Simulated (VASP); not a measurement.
# LaP2Ru2 (I4/mmm) in VASP: reference runs

How does LaP2Ru2 come out in PBE? The cell is run as given and disturbed.

Program: VASP 6.6.1. These are calculated values, not measurements. Logs are shortened: lines on timing, memory, paths and dates and some standing lists are left out, and cuts for length are marked.

## (1) Starting point

It takes space group I4/mmm (No. 139, tetragonal). The conventional cell has a = 4.025 Å, b = 4.025 Å, c = 10.951 Å, α = 90.00°, β = 90.00°, γ = 90.00°. La (site symmetry 4/mmm) is surrounded by 8 P at 3.26 Å and 8 Ru at 3.40 Å. Ru (site symmetry -4m2) has 4 P at 2.32 Å as nearest neighbours. P (site symmetry 4mm) has 4 Ru at 2.32 Å as nearest neighbours.

The cell is a database's computed one.

## (2) Single point, PBE (atoms moved at random, drawn with an rms of 0.05 Å)

The input, INCAR:

```
SYSTEM = LaP2Ru2
ALGO     = Normal         ! electronic algorithm
EDIFF    = 1E-7           ! SCF threshold, eV
ENCUT    = 520            ! plane-wave cutoff, eV
GGA      = PE             ! functional
ISIF     = 2              ! what is computed and relaxed
ISMEAR   = -1             ! smearing method
LASPH    = .TRUE.         ! aspherical terms in the spheres
LCHARG   = .FALSE.        ! write CHGCAR
LREAL    = .FALSE.        ! projectors in reciprocal space
LWAVE    = .FALSE.        ! write WAVECAR
NBANDS   = 32             ! bands
NELM     = 80             ! most SCF steps
PREC     = Accurate       ! precision mode
SIGMA    = 0.05           ! smearing width, eV
```

The input, KPOINTS:

```
k-points
0
G
  9 9 9
  0 0 0
```

The input, POSCAR:

```
LaP2Ru2
1.0
   -2.0127148974      2.0127148974      5.4756243684
    2.0127148974     -2.0127148974      5.4756243684
    2.0127148974      2.0127148974     -5.4756243684
La Ru P
1 2 2
Direct
   -0.0027570000     -0.0129670000     -0.0110960000
    0.2507260000      0.7445590000      0.4972200000
    0.7482750000      0.2459820000      0.4969310000
    0.3516690000      0.3678300000      0.0122000000
    0.6503690000      0.6529950000      0.0104620000
```

Potentials or basis: VASP PAW PBE potentials, release 64 (La, Ru_pv, P).

Launch:

```console
$ cat potpaw_PBE.64/La/POTCAR potpaw_PBE.64/Ru_pv/POTCAR potpaw_PBE.64/P/POTCAR > POTCAR
$ mpirun -np 1 vasp_std > vasp.out
```

OUTCAR:

```text
SYSTEM = LaP2Ru2
   EDIFF = 1E-7
   ENCUT = 520
   GGA = PE
   ISIF = 2
   ISMEAR = -1
   LASPH = .TRUE.
   LREAL = .FALSE.
   NELM = 80
   PREC = Accurate

 ion  position               nearest neighbor table
   1  0.997  0.987  0.989-   4 3.19   4 3.20   5 3.23   5 3.25   5 3.31   4 3.31   4 3.32   3 3.37
                             2 3.38   2 3.39   2 3.40   3 3.41   3 3.41   3 3.41   2 3.42
   2  0.251  0.745  0.497-   4 2.25   5 2.30   5 2.31   4 2.38   3 2.84   3 2.85   3 2.85   3 2.86
                             1 3.38   1 3.39   1 3.40   1 3.42
   3  0.748  0.246  0.497-   5 2.27   4 2.31   4 2.32   5 2.34   2 2.84   2 2.85   2 2.85   2 2.86
                             1 3.37   1 3.41   1 3.41   1 3.41
   4  0.352  0.368  0.012-   2 2.25   3 2.31   3 2.32   2 2.38   1 3.19   1 3.20   1 3.31   1 3.32

   5  0.650  0.653  0.010-   3 2.27   2 2.30   2 2.31   3 2.34   1 3.23   1 3.25   1 3.31

  LATTYP: Found a body centered tetragonal cell.
 ALAT       =     4.0254297948
 C/A-ratio  =     2.7205166392

  Lattice vectors:

 A1 = (  -2.0127148974,   2.0127148974,   5.4756243684)
 A2 = (   2.0127148974,  -2.0127148974,   5.4756243684)
 A3 = (   2.0127148974,   2.0127148974,  -5.4756243684)

Analysis of symmetry for initial positions (statically):
=====================================================================
 Subroutine PRICEL returns:
 Original cell was already a primitive cell.

 Routine SETGRP: Setting up the symmetry group for a
 body centered tetragonal supercell.

 Subroutine GETGRP returns: Found  1 space group operations
 (whereof  1 operations were pure point group operations)
 out of a pool of 16 trial point group operations.

The static configuration has the point symmetry C_1 .

Analysis of symmetry for dynamics (positions and initial velocities):
=====================================================================
 Subroutine PRICEL returns:
 Original cell was already a primitive cell.

 Routine SETGRP: Setting up the symmetry group for a
 body centered tetragonal supercell.

 Subroutine GETGRP returns: Found  1 space group operations
 (whereof  1 operations were pure point group operations)
 out of a pool of 16 trial point group operations.

The dynamic configuration has the point symmetry C_1 .

 Subroutine INISYM returns: Found  1 space group operations
 (whereof  1 operations are pure point group operations),
 and found     1 'primitive' translations

----------------------------------------------------------------------------------------

[... 101 lines left out ...]
   NSW    =      0    number of steps for IOM
   IBRION =     -1    ionic relax: 0-MD 1-quasi-New 2-CG
   NFREE  =      0    steps in history (QN), initial steepest desc. (CG)
   ISIF   =      2    stress and relaxation
   ISYM   =      2    0-nonsym 1-usesym 2-fastsym
   POTIM  = 0.5000    time-step for ionic-motion
   TEBEG  =    0.0;   TEEND  =   0.0 temperature during run
   PSTRESS=    0.0 pullay stress
   NELECT =      49.0000    total number of electrons
   NUPDOWN=      -1.0000    fix difference up-down
   EMIN   =  10.00;   EMAX   =-10.00  energy-range for DOS
   EFERMI =   0.00;   METHOD = LEGACY
   ISMEAR =    -1;   SIGMA  =   0.05  broadening in eV -4-tet -1-fermi 0-gaus
   EFERMI_NEDOS =   21; number of points for ismear=-14 and -15
   IALGO  =     38    algorithm
   IMIX   =      4    mixing-type and parameters
     AMIX     =   0.40;   BMIX     =  1.00
     AMIX_MAG =   1.60;   BMIX_MAG =  1.00
  volume/ion in A,a.u.               =      17.75       119.75
  Fermi-wavevector in a.u.,A,eV,Ry     =   1.343139  2.538164 24.545197  1.804021
  Thomas-Fermi vector in A             =   2.471236
   LORBIT       =      0    0 simple, 1 ext, 2 COOP (PROOUT), +10 PAW based schemes
   GGA     = PE    functional components
   LHFCALC =     F    Hartree Fock is set to
   AEXX    =    0.0000 exact exchange contribution
   IVDW    =     0    specifies the selected vdW correction
   LEPSILON=     F    determine dielectric tensor
   LRPA    =     F    only Hartree local field effects (RPA)
 non-spin polarized calculation
  energy-cutoff  :      520.00
  volume of cell :       88.73
 maximum number of plane-waves:      2423
 NGX is ok and might be reduce to    48
   NGX = 23   NGY = 23   NGZ = 23

 number of electron      49.0000002 magnetization

 Free energy of the ion-electron system (eV)
  ---------------------------------------------------
  ext. energy  EPLUGINS =         0.00000000
  ---------------------------------------------------
  free energy    TOTEN  =       -39.29589836 eV

  energy without entropy =      -39.27160151  energy(sigma->0) =      -39.28374993

 E-fermi :  10.4913     XC(G=0): -11.6506

 val. band max:       10.4904841800   @ k =  -0.2222  -0.4444   0.0000
 cond. band min:      10.4996558134   @ k =   0.2222   0.4444   0.3333
 fundamental gap:      0.0091716335
 Fermi energy:        10.4913299433

 k-point     1 :       0.0000    0.0000    0.0000
  band No.  band energies     occupation
      1     -32.5460      2.00000
      2     -32.5371      2.00000
      3     -32.2474      2.00000
      4     -32.2324      2.00000
      5     -32.1946      2.00000
      6     -32.1146      2.00000
[... 829 lines left out ...]
     31      12.5915      0.00000
     32      12.7080      0.00000

 [... further k-points ...]

------------------------ aborting loop because EDIFF is reached ----------------------------------------

  FORCE on cell =-STRESS in cart. coord.  units (eV):
  Direction    XX          YY          ZZ          XY          YZ          ZX
  --------------------------------------------------------------------------------------
  -------------------------------------------------------------------------------------
  Total        1.9323596      1.5528107      1.3235065     -0.0004022      0.2386461     -0.4323851
  in kB       34.8931648     28.0395428     23.8989327     -0.0072618      4.3092995     -7.8077003
  external PRESSURE =      28.9438801 kB  Pullay stress =       0.0000000 kB

 VOLUME and BASIS-vectors are now :
 -----------------------------------------------------------------------------
  energy-cutoff  :      520.00
  volume of cell :       88.73
      direct lattice vectors                 reciprocal lattice vectors
    -2.012714897  2.012714897  5.475624368     0.000000000  0.248420678  0.091313787
     2.012714897 -2.012714897  5.475624368     0.248420678  0.000000000  0.091313787
     2.012714897  2.012714897 -5.475624368     0.248420678  0.248420678  0.000000000

 POSITION                                       TOTAL-FORCE (eV/Angst)
 -----------------------------------------------------------------------------------
      1.96983      2.01093      5.45028         0.166320      0.012252      0.095063
      1.99471      0.00682      2.72722         0.804922      0.001981     -0.039482
     -0.01079      2.01115      2.72317         0.331553      0.025531      0.152868
      0.05708     -0.00797      3.87290        -0.867095      0.086618      0.558104
      0.02634      0.01577      7.07945        -0.435700     -0.126381     -0.766553
 -----------------------------------------------------------------------------------
    total drift:                               -0.000139     -0.000008      0.000156

  FREE ENERGIE OF THE ION-ELECTRON SYSTEM (eV)
  ---------------------------------------------------
  free  energy   TOTEN  =       -39.2958983562 eV

  energy  without entropy=      -39.2716015117  energy(sigma->0) =      -39.28374993
```

OSZICAR:

```text
N       E                     dE             d eps       ncg     rms          rms(c)
DAV:   1     0.476643557086E+03    0.47664E+03   -0.23713E+04 29320   0.213E+03
DAV:   2     0.216480790387E+02   -0.45500E+03   -0.42094E+03 26216   0.448E+02
DAV:   3    -0.361978663514E+02   -0.57846E+02   -0.53450E+02 32112   0.139E+02
DAV:   4    -0.406283011420E+02   -0.44304E+01   -0.41355E+01 41608   0.354E+01
DAV:   5    -0.408339026137E+02   -0.20560E+00   -0.20280E+00 34272   0.644E+00    0.248E+01
DAV:   6    -0.399170234321E+02    0.91688E+00   -0.17516E+01 33112   0.243E+01    0.763E+00
DAV:   7    -0.393757565367E+02    0.54127E+00   -0.57917E+00 34744   0.159E+01    0.724E+00
DAV:   8    -0.393076946563E+02    0.68062E-01   -0.63808E-01 36928   0.548E+00    0.174E+00
DAV:   9    -0.392966821479E+02    0.11013E-01   -0.95235E-02 36504   0.201E+00    0.527E-01
DAV:  10    -0.392965415883E+02    0.14056E-03   -0.18014E-02 32960   0.127E+00    0.373E-01
DAV:  11    -0.392959237991E+02    0.61779E-03   -0.49127E-03 41368   0.701E-01    0.120E-01
DAV:  12    -0.392958971445E+02    0.26655E-04   -0.69128E-04 36112   0.201E-01    0.685E-02
DAV:  13    -0.392958975907E+02   -0.44623E-06   -0.57624E-05 40488   0.757E-02    0.296E-02
DAV:  14    -0.392958984558E+02   -0.86504E-06   -0.12525E-05 35008   0.201E-02    0.419E-03
DAV:  15    -0.392958984133E+02    0.42435E-07   -0.21752E-06 39984   0.123E-02    0.193E-03
DAV:  16    -0.392958983562E+02    0.57109E-07   -0.17242E-07 20432   0.273E-03
   1 F= -.39295898E+02 E0= -.39283750E+02  d E =-.242968E-01
```

stdout:

```text
POSCAR found type information on POSCAR LaRuP
 POSCAR found :  3 types and       5 ions
 scaLAPACK will be used
 LDA part: xc-table for (Slater+PW92), standard interpolation
 POSCAR, INCAR and KPOINTS ok, starting setup
 FFT: planning ... GRIDC
 FFT: planning ... GRID_SOFT
 FFT: planning ... GRID
 WAVECAR not read
 entering main loop
```

Run time: 35 min. Hardware: 1 thread of Intel Xeon Platinum 8488C (Sapphire Rapids), shared host; peak memory 1.2 GiB.

Results:

```
Free energy            : -39.2959 eV
Pressure               : 2.9 GPa
Largest force          : 1.035 eV/Å
Band gap on the k mesh : none (metal or under the smearing width)
```

Forces on the atoms (eV/Å):
```
La   0.166  0.012  0.095
Ru   0.805  0.002 -0.039
Ru   0.332  0.026  0.153
P   -0.867  0.087  0.558
P   -0.436 -0.126 -0.767
```

Levels at points of the mesh, in eV from the Fermi level:
| k point | band 20 | band 21 | band 22 | band 23 | band 24 | band 25 | band 26 | band 27 | band 28 | band 29 |
| --- | --- | --- | --- | --- | --- | --- | --- | --- | --- | --- |
| (0.00, 0.00, 0.00) | -1.69 | -1.38 | -0.84 | -0.71 | -0.69 | -0.42 | 1.14 | 1.53 | 1.54 | 1.97 |

Spin-orbit coupling is left out, which matters for the levels of La.

## (3) Single point, PBE

The input, INCAR:

```
SYSTEM = LaP2Ru2
  PREC = Accurate
  ENCUT = 520
  EDIFF = 1E-7
  ISMEAR = -1
  SIGMA = 0.05
  LREAL = .FALSE.
  LASPH = .TRUE.
  NELM = 80
  ALGO = Normal
  ISIF = 2
  LWAVE = .FALSE.
  LCHARG = .FALSE.
  GGA = PE
  NBANDS = 32
```

The input, KPOINTS:

```
Automatic mesh
0
G
  9 9 9
  0 0 0
```

The input, POSCAR:

```
LaP2Ru2
1.0
   -2.0127148974      2.0127148974      5.4756243684
    2.0127148974     -2.0127148974      5.4756243684
    2.0127148974      2.0127148974     -5.4756243684
La Ru P
1 2 2
Direct
    0.0000000000      0.0000000000      0.0000000000
    0.2500000000      0.7500000000      0.5000000000
    0.7500000000      0.2500000000      0.5000000000
    0.3549102400      0.3549102400      0.0000000000
    0.6450897600      0.6450897600      0.0000000000
```

Potentials or basis: VASP PAW PBE potentials, release 64 (La, Ru_pv, P).

Launch:

```console
$ cat potpaw_PBE.64/La/POTCAR potpaw_PBE.64/Ru_pv/POTCAR potpaw_PBE.64/P/POTCAR > POTCAR
$ mpirun -np 1 vasp_std > vasp.out
```

Wall time 6.4 min (1 thread of Intel Xeon Platinum 8488C (Sapphire Rapids), shared host); peak memory 0.47 GiB.

The run converged. Its results:

```
Free energy            : -39.3568 eV
Pressure               : 1.9 GPa
Largest force          : 0.374 eV/Å
Band gap on the k mesh : none (metal or under the smearing width)
```

Forces in eV/Å, atoms in the order of the input:
```
La   0.000  0.000  0.000
Ru   0.000  0.000  0.000
Ru   0.000  0.000  0.000
P    0.000  0.000  0.374
P    0.000  0.000 -0.374
```

Stress tensor (GPa, compression positive):
```
2.23 0.00 0.00
0.00 2.23 0.00
0.00 0.00 1.28
```

Levels at points of the mesh, in eV from the Fermi level:
```
           k point  band 23  band 24  band 25  band 26  band 27  band 28
(0.00, 0.00, 0.00)    -0.67    -0.67    -0.38     1.19     1.52     1.52
```

The run has no spin-orbit coupling, so splittings on La are missing.
